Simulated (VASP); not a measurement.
MgH2 (rutile): the cohesive energy from VASP (plane waves, PAW) at several levels of theory. Atoms are spin-polarised in a large box without symmetry, with the spin fixed by Hund's rule (H with one unpaired electron, Mg closed-shell); no zero-point energy is added.

```tsv
level	cohesive energy (eV/atom)	error against measurement
LDA	2.55	+12.9 %
SCAN	2.41	+6.5 %
r2SCAN	2.39	+5.9 %
```

Measured: 2.26 eV/atom at 0 K (as given by M. Pozzo et al., Physical Review B (2008), arXiv:0801.2865; zero-point energy not removed). Hydrogen is light, so the crystal's zero-point energy is large and lowers the measured value noticeably: much of the SCAN and r2SCAN differences comes from it, not from the functionals, and the percentages don't rank the functionals.

The cell of the LDA run:

MgH₂ has the tetragonal space group P4₂/mnm (No. 136), the rutile structure, Pearson symbol tP6. Lattice parameters: a = 4.4159 Å, b = 4.4159 Å, c = 2.9690 Å, α = 90.00°, β = 90.00°, γ = 90.00°. Mg on 2a is coordinated by 6 H at 1.900–1.923 Å (octahedral). H on 4f sees 3 Mg at 1.900–1.923 Å (trigonal planar). (Neighbours: up to the widest gap in distance over summed covalent radii, below 1.35, at either atom; cation-cation and far metal-metal contacts left out.)

Only levels that ran to the end are used. Left out are those held back, those with too coarse a band path, GW runs whose mesh misses a band edge, hybrids' fits of cells that aren't cubic and levels without matching references; a question may draw on a part of the rest.
